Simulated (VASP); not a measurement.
# LiTaO3: what each functional gives, and what it costs, part 3 of 4

Aim: the band gap of LiTaO3 at many levels of theory on one cell, with the cost of each. The start is a cell from a database of measured crystal structures.

VASP 6.6.1, plane waves and PAW; the level of theory is named at each step.

So far, least gap on mesh and path (eV): step 2 (bands, level LDA, k 3×3×3) 3.74; step 3 (bands, level PBE, k 3×3×3) 3.87; step 4 (bands, level TB-mBJ, k 3×3×3) 5.16.

## Step 5: Starting orbitals for the hybrid

This step: PBE; plane waves and PAW (Li_sv, Ta_pv, O) (VASP 6.6.1).

A hybrid converges badly from random orbitals, so a cheap semilocal run writes a WAVECAR on the same mesh first.

Contents of INCAR:

```
SYSTEM = LiTaO3
PREC = Accurate
ENCUT = 650
EDIFF = 1E-05
NELM = 100
ISMEAR = 0
SIGMA = 0.02
LREAL = .FALSE.
ALGO = Normal
GGA = PE
NBANDS = 42
LASPH = .TRUE.
LORBIT = 11
LWAVE = .TRUE.
LCHARG = .FALSE.
KPAR = 2
NCORE = 4
```

Contents of POSCAR:

```
LiTaO3
1.0
    2.5770000000      1.4878316437      4.5943333333
   -2.5770000000      1.4878316437      4.5943333333
    0.0000000000     -2.9756632874      4.5943333333
Li Ta O
2 2 6
Direct
    0.2808000000      0.2808000000      0.2808000000
    0.7808000000      0.7808000000      0.7808000000
    0.0009000000      0.0009000000      0.0009000000
    0.5009000000      0.5009000000      0.5009000000
    0.1192700000      0.3637000000      0.7264300000
    0.7264300000      0.1192700000      0.3637000000
    0.3637000000      0.7264300000      0.1192700000
    0.2264300000      0.8637000000      0.6192700000
    0.8637000000      0.6192700000      0.2264300000
    0.6192700000      0.2264300000      0.8637000000
```

Contents of KPOINTS:

```
Automatic mesh
0
Gamma
3 3 3
0 0 0
```

Potentials, in the order of the species: Li_sv, Ta_pv and O (PBE family, release 64).

Command:

```sh
$ mpirun -np 8 vasp_std
```

Output:

```text
[... set-up lines as in an earlier step ...]
 entering main loop
       N       E                     dE             d eps       ncg     rms          rms(c)
DAV:   1     0.646921064346E+03    0.64692E+03   -0.38778E+04   504   0.189E+03
DAV:   2    -0.444973312020E+02   -0.69142E+03   -0.65792E+03   610   0.486E+02
DAV:   3    -0.978980082747E+02   -0.53401E+02   -0.52992E+02   686   0.131E+02
DAV:   4    -0.100888807104E+03   -0.29908E+01   -0.29805E+01   904   0.225E+01
DAV:   5    -0.101050472303E+03   -0.16167E+00   -0.16163E+00   640   0.383E+00    0.501E+01
DAV:   6    -0.845234307843E+02    0.16527E+02   -0.71146E+01   588   0.484E+01    0.183E+01
DAV:   7    -0.844422788811E+02    0.81152E-01   -0.41391E+00   608   0.105E+01    0.125E+01
DAV:   8    -0.843805586133E+02    0.61720E-01   -0.87076E-01   606   0.602E+00    0.361E+00
DAV:   9    -0.843514683059E+02    0.29090E-01   -0.95472E-02   614   0.189E+00    0.456E-01
DAV:  10    -0.843516101214E+02   -0.14182E-03   -0.26634E-02   736   0.848E-01    0.102E-01
DAV:  11    -0.843516266348E+02   -0.16513E-04   -0.15494E-03   608   0.223E-01    0.589E-02
DAV:  12    -0.843517289682E+02   -0.10233E-03   -0.26119E-04   700   0.893E-02    0.197E-02
DAV:  13    -0.843517299440E+02   -0.97580E-06   -0.24534E-05   520   0.247E-02
   1 F= -.84351730E+02 E0= -.84351730E+02  d E =-.296824E-58
 writing wavefunctions
```

Run time: 4 s. Hardware: 8 MPI ranks of Intel Xeon 6975P-C (Granite Rapids), shared host; peak memory 1.5 GiB.

OUTCAR, selected parts (step 5):

```text
   k-points           NKPTS =      6   k-points in BZ     NKDIM =      6   number of bands    NBANDS=     42

   NELECT =      64.0000    total number of electrons

 E-fermi :   1.9716

 k-point     1 :       0.0000    0.0000    0.0000
  band No.  band energies     occupation
    ...
     28       1.2719      2.00000
     29       1.2719      2.00000
     30       1.3955      2.00000
     31       1.7456      2.00000
     32       1.7456      2.00000
     33       5.6365      0.00000
     34       5.6365      0.00000
     35       5.9832      0.00000
     36       7.6758      0.00000
     37       7.6758      0.00000
    ...

  Total        3.7235546      3.7235546      3.6675067      0.0000000      0.0000000      0.0000000
  in kB       56.4451138     56.4451138     55.5954868      0.0000000      0.0000000      0.0000000
  external PRESSURE =      56.1619048 kB  Pullay stress =       0.0000000 kB

 POSITION                                       TOTAL-FORCE (eV/Angst)
 -----------------------------------------------------------------------------------
      0.00000      0.00000      3.87027         0.000000     -0.000000      0.048807
      0.00000      0.00000     10.76177         0.000000     -0.000000      0.048807
      0.00000      0.00000      0.01240         0.000000      0.000000     -0.238693
      0.00000      0.00000      6.90390         0.000000      0.000000     -0.238693
     -0.62990     -1.44303      5.55639        -0.235574      0.145683      0.063295
      1.56465      0.17601      5.55639        -0.008378     -0.276854      0.063295
     -0.93476      1.26702      5.55639         0.243952      0.131171      0.063295
     -1.64224     -0.22081      7.85355        -0.243952      0.131171      0.063295
      0.62990      1.53263      7.85355         0.235574      0.145683      0.063295
      1.01235     -1.31182      7.85355         0.008378     -0.276854      0.063295
 -----------------------------------------------------------------------------------
    total drift:                               -0.000000      0.000000     -0.000257

  FREE ENERGIE OF THE ION-ELECTRON SYSTEM (eV)
  ---------------------------------------------------
  free  energy   TOTEN  =       -84.3517299440 eV

  energy  without entropy=      -84.3517299440  energy(sigma->0) =      -84.35172994

[... 8 parts as in an earlier step ...]

[... 8 further parts left out ...]
```

The gap is read on the k-mesh alone, so it is an upper bound where the band edges lie off the mesh.

A gap read on the k-mesh alone can miss the band edges.

Numbers from this step:

- SCF cycles: 13
- bands: 42
- Fermi energy: 1.972 eV
- pressure: 5.616 GPa
- valence top at k: 0, 0, 0
- gap on the k-mesh: 3.891 eV
- least direct gap on the k-mesh: 3.891 eV

Force by atom:

```csv
atom,x (eV/Å),y (eV/Å),z (eV/Å),size
Li1,0.000,0.000,0.049,0.049
Li2,0.000,0.000,0.049,0.049
Ta3,0.000,0.000,-0.239,0.239
Ta4,0.000,0.000,-0.239,0.239
O5,-0.236,0.146,0.063,0.284
O6,-0.008,-0.277,0.063,0.284
O7,0.244,0.131,0.063,0.284
O8,-0.244,0.131,0.063,0.284
O9,0.236,0.146,0.063,0.284
O10,0.008,-0.277,0.063,0.284
```

## Step 6: Bands with HSE06, k 3×3×3

This step: HSE06; plane waves and PAW (Li_sv, Ta_pv, O) (VASP 6.6.1).

HSE06 mixes in a quarter of exact exchange at short range, at far higher cost; in semiconductors this cures much of the gap error, while metals seldom gain.

Contents of INCAR:

```
SYSTEM = LiTaO3
PREC = Accurate
ENCUT = 650
EDIFF = 1E-06
NELM = 100
ISMEAR = 0
SIGMA = 0.02
LREAL = .FALSE.
ALGO = Normal
LHFCALC = .TRUE.
AEXX = 0.25
GGA = PE
HFSCREEN = 0.2
LASPH = .TRUE.
NBANDS = 42
PRECFOCK = Fast
LORBIT = 11
LWAVE = .FALSE.
LCHARG = .FALSE.
KPAR = 2
```

POSCAR is that of step 5.

KPOINTS is that of step 5.

Contents of KPOINTS_OPT:

```
Line mode
6
Line-mode
Reciprocal
  0.00000000   0.00000000   0.00000000 GAMMA
  0.50000000   0.00000000   0.00000000 L

  0.50000000   0.00000000   0.00000000 L
  0.50000000   0.23658182  -0.23658182 B1

  0.76341818   0.50000000   0.23658182 B
  0.50000000   0.50000000   0.50000000 Z

  0.50000000   0.50000000   0.50000000 Z
  0.00000000   0.00000000   0.00000000 GAMMA

  0.00000000   0.00000000   0.00000000 GAMMA
  0.36829091   0.00000000  -0.36829091 X

  0.63170909   0.36829091   0.00000000 Q
  0.50000000   0.50000000   0.00000000 F

  0.50000000   0.50000000   0.00000000 F
  0.63170909   0.63170909   0.23658182 P1

  0.63170909   0.63170909   0.23658182 P1
  0.50000000   0.50000000   0.50000000 Z

  0.50000000   0.00000000   0.00000000 L
  0.76341818   0.36829091   0.36829091 P
```

The WAVECAR or CHGCAR of an earlier step is read.

Command:

```sh
$ mpirun -np 8 vasp_std
```

Output:

```text
[banner, memory and clock lines left out]
running    8 mpi-ranks, on    1 nodes
[...]
|                                                                             |
|           W    W    AA    RRRRR   N    N  II  N    N   GGGG   !!!           |
|           W    W   A  A   R    R  NN   N  II  NN   N  G    G  !!!           |
|           W    W  A    A  R    R  N N  N  II  N N  N  G       !!!           |
|           W WW W  AAAAAA  RRRRR   N  N N  II  N  N N  G  GGG   !            |
|           WW  WW  A    A  R   R   N   NN  II  N   NN  G    G                |
|           W    W  A    A  R    R  N    N  II  N    N   GGGG   !!!           |
|                                                                             |
|     For optimal performance we recommend to set                             |
|       NCORE = 2 up to number-of-cores-per-socket                            |
|     NCORE specifies how many cores store one orbital (NPAR=cpu/NCORE).      |
|     This setting can greatly improve the performance of VASP for DFT.       |
|     The default, NCORE=1 might be grossly inefficient on modern             |
|     multi-core architectures or massively parallel machines. Do your        |
|     Unfortunately you need to use the default for GW and RPA                |
|     calculations (for HF NCORE is supported but not extensively tested      |
|     yet).                                                                   |
|                                                                             |

 LDA part: xc-table for (Slater+PW92), standard interpolation
|                                                                             |
|           W    W    AA    RRRRR   N    N  II  N    N   GGGG   !!!           |
|           W    W   A  A   R    R  NN   N  II  NN   N  G    G  !!!           |
|           W    W  A    A  R    R  N N  N  II  N N  N  G       !!!           |
|           W WW W  AAAAAA  RRRRR   N  N N  II  N  N N  G  GGG   !            |
|           WW  WW  A    A  R   R   N   NN  II  N   NN  G    G                |
|           W    W  A    A  R    R  N    N  II  N    N   GGGG   !!!           |
|                                                                             |
|     The number of bands has been changed from the values supplied in        |
|     The orbitals not found in the WAVECAR file will be initialized with     |
|     random numbers, which is usually adequate. For correlated               |
|     calculations, however, you should redo the groundstate calculation.     |
|     I found NBANDS = 42. Now, NBANDS = 44.                                  |
|                                                                             |

 found WAVECAR, reading the header
  number of bands has changed, file:    42 present:    44
  trying to continue reading WAVECAR, but it might fail
[...]
|     Please submit a bug report.                                             |
|                                                                             |

|                     _     ____    _    _    _____     _                     |
|                    | |   |  _ \  | |  | |  / ____|   | |                    |
|                    | |   | |_) | | |  | | | |  __    | |                    |
|                    |_|   |  _ <  | |  | | | | |_ |   |_|                    |
|                     _    | |_) | | |__| | | |__| |    _                     |
|                    (_)   |____/   \____/   \_____|   (_)                    |
|                                                                             |
|                                                                             |
|     internal error in CHECK_GEN_LAYOUT: G-vectors changed at ik:7 old:      |
|     3968 new: 3963                                                          |
|                                                                             |
|     If you are not a developer, you should not encounter this problem.      |
|     Please submit a bug report.                                             |
|                                                                             |

|                     _     ____    _    _    _____     _                     |
|                    | |   |  _ \  | |  | |  / ____|   | |                    |
|                    | |   | |_) | | |  | | | |  __    | |                    |
|                    |_|   |  _ <  | |  | | | | |_ |   |_|                    |
|                     _    | |_) | | |__| | | |__| |    _                     |
|                    (_)   |____/   \____/   \_____|   (_)                    |
|                                                                             |
|                                                                             |
|     internal error in CHECK_GEN_LAYOUT: G-vectors changed at ik:7 old:      |
|     3968 new: 3963                                                          |
|                                                                             |
|     If you are not a developer, you should not encounter this problem.      |
|     Please submit a bug report.                                             |
|                                                                             |

|                     _     ____    _    _    _____     _                     |
|                    | |   |  _ \  | |  | |  / ____|   | |                    |
|                    | |   | |_) | | |  | | | |  __    | |                    |
|                    |_|   |  _ <  | |  | | | | |_ |   |_|                    |
|                     _    | |_) | | |__| | | |__| |    _                     |
|                    (_)   |____/   \____/   \_____|   (_)                    |
|                                                                             |
|                                                                             |
|     internal error in CHECK_GEN_LAYOUT: G-vectors changed at ik:7 old:      |
|     3968 new: 3963                                                          |
|                                                                             |
|     If you are not a developer, you should not encounter this problem.      |
|     Please submit a bug report.                                             |
|                                                                             |

1
1
1
1
1
1
1
1
```

The job ended after 3.5 min (8 MPI ranks).

The run ended with an error.

VASP's message: “internal error in CHECK_GEN_LAYOUT: G-vectors changed at ik:7 old: 3968 new: 3963”. No number of this run is used.

## Step 7: Bands with HSE06, k 3×3×3 (run 2)

INCAR is that of step 6.

POSCAR is that of step 6.

KPOINTS is that of step 6.

Command:

```sh
$ mpirun -np 8 vasp_std
```

Output:

```text
[banner, memory and clock lines left out]
running    8 mpi-ranks, on    1 nodes
[...]
[... a notice as in an earlier step ...]

 LDA part: xc-table for (Slater+PW92), standard interpolation
 [... a notice as in an earlier step ...]

 found WAVECAR, reading the header
  number of bands has changed, file:    42 present:    44
  trying to continue reading WAVECAR, but it might fail
 POSCAR, INCAR and KPOINTS ok, starting setup
[...]
reading WAVECAR
 random initialization beyond band           42
 the WAVECAR file was read successfully
 initial charge from wavefunction
 entering main loop
       N       E                     dE             d eps       ncg     rms          rms(c)
[... 10 cycles as in an earlier step ...]
   1 F= -.10138995E+03 E0= -.10138995E+03  d E =-.265310E-82
```

The job ended after 81 s (8 MPI ranks; peak memory 2.7 GiB; 11 min of CPU time).

Parts of OUTCAR (step 7):

```text
 POSITION                                       TOTAL-FORCE (eV/Angst)
 -----------------------------------------------------------------------------------
      0.00000      0.00000      3.87027        -0.000000      0.000000      0.055144
      0.00000      0.00000     10.76177        -0.000000      0.000000      0.055144
      0.00000      0.00000      0.01240        -0.000000      0.000000     -0.093409
      0.00000      0.00000      6.90390        -0.000000      0.000000     -0.093409
     -0.62990     -1.44303      5.55639         0.030276     -0.024130      0.012755
      1.56465      0.17601      5.55639         0.005759      0.038285      0.012755
     -0.93476      1.26702      5.55639        -0.036035     -0.014155      0.012755
     -1.64224     -0.22081      7.85355         0.036035     -0.014155      0.012755
      0.62990      1.53263      7.85355        -0.030276     -0.024130      0.012755
      1.01235     -1.31182      7.85355        -0.005759      0.038285      0.012755
 -----------------------------------------------------------------------------------
    total drift:                               -0.000019     -0.000001      0.000075

  FREE ENERGIE OF THE ION-ELECTRON SYSTEM (eV)
  ---------------------------------------------------
  free  energy   TOTEN  =      -101.3899503370 eV

  energy  without entropy=     -101.3899503370  energy(sigma->0) =     -101.38995034

[... 1 part as in an earlier step ...]

[... 2 further parts left out ...]
[key lines of the parts left out:]
E-fermi :   0.8649
```

The k-mesh is coarse for exact exchange; levels may shift by about 0.1 eV on a finer one. This run has no path, so its gap is read on the mesh alone, an upper bound where the band edges lie off the mesh.

The gap is 5.38 eV, direct. Against LDA that is +1.64 eV; this run took 2.4 times the core time, on fewer points of the path.

[end of part 3 of 4]

[Lines on the potential files, build, host, timing and source positions are cut from VASP's logs without a mark.]

[Logs are printed without paths, hosts, clocks, repeated set-up lines and the standing remarks that a program may print on its own settings, such as how far it seeks lower states.]

[Hosts, paths, dates, database ids (printed as entryN), source tags and the programs' standing remarks are cut or masked in the printed files.]

[A measured line is paired with the nearest computed mode of its activity, which favours agreement.]

[In band tables of VASP the shares of atoms and orbitals are scaled to a sum of 1 inside the atoms' spheres.]
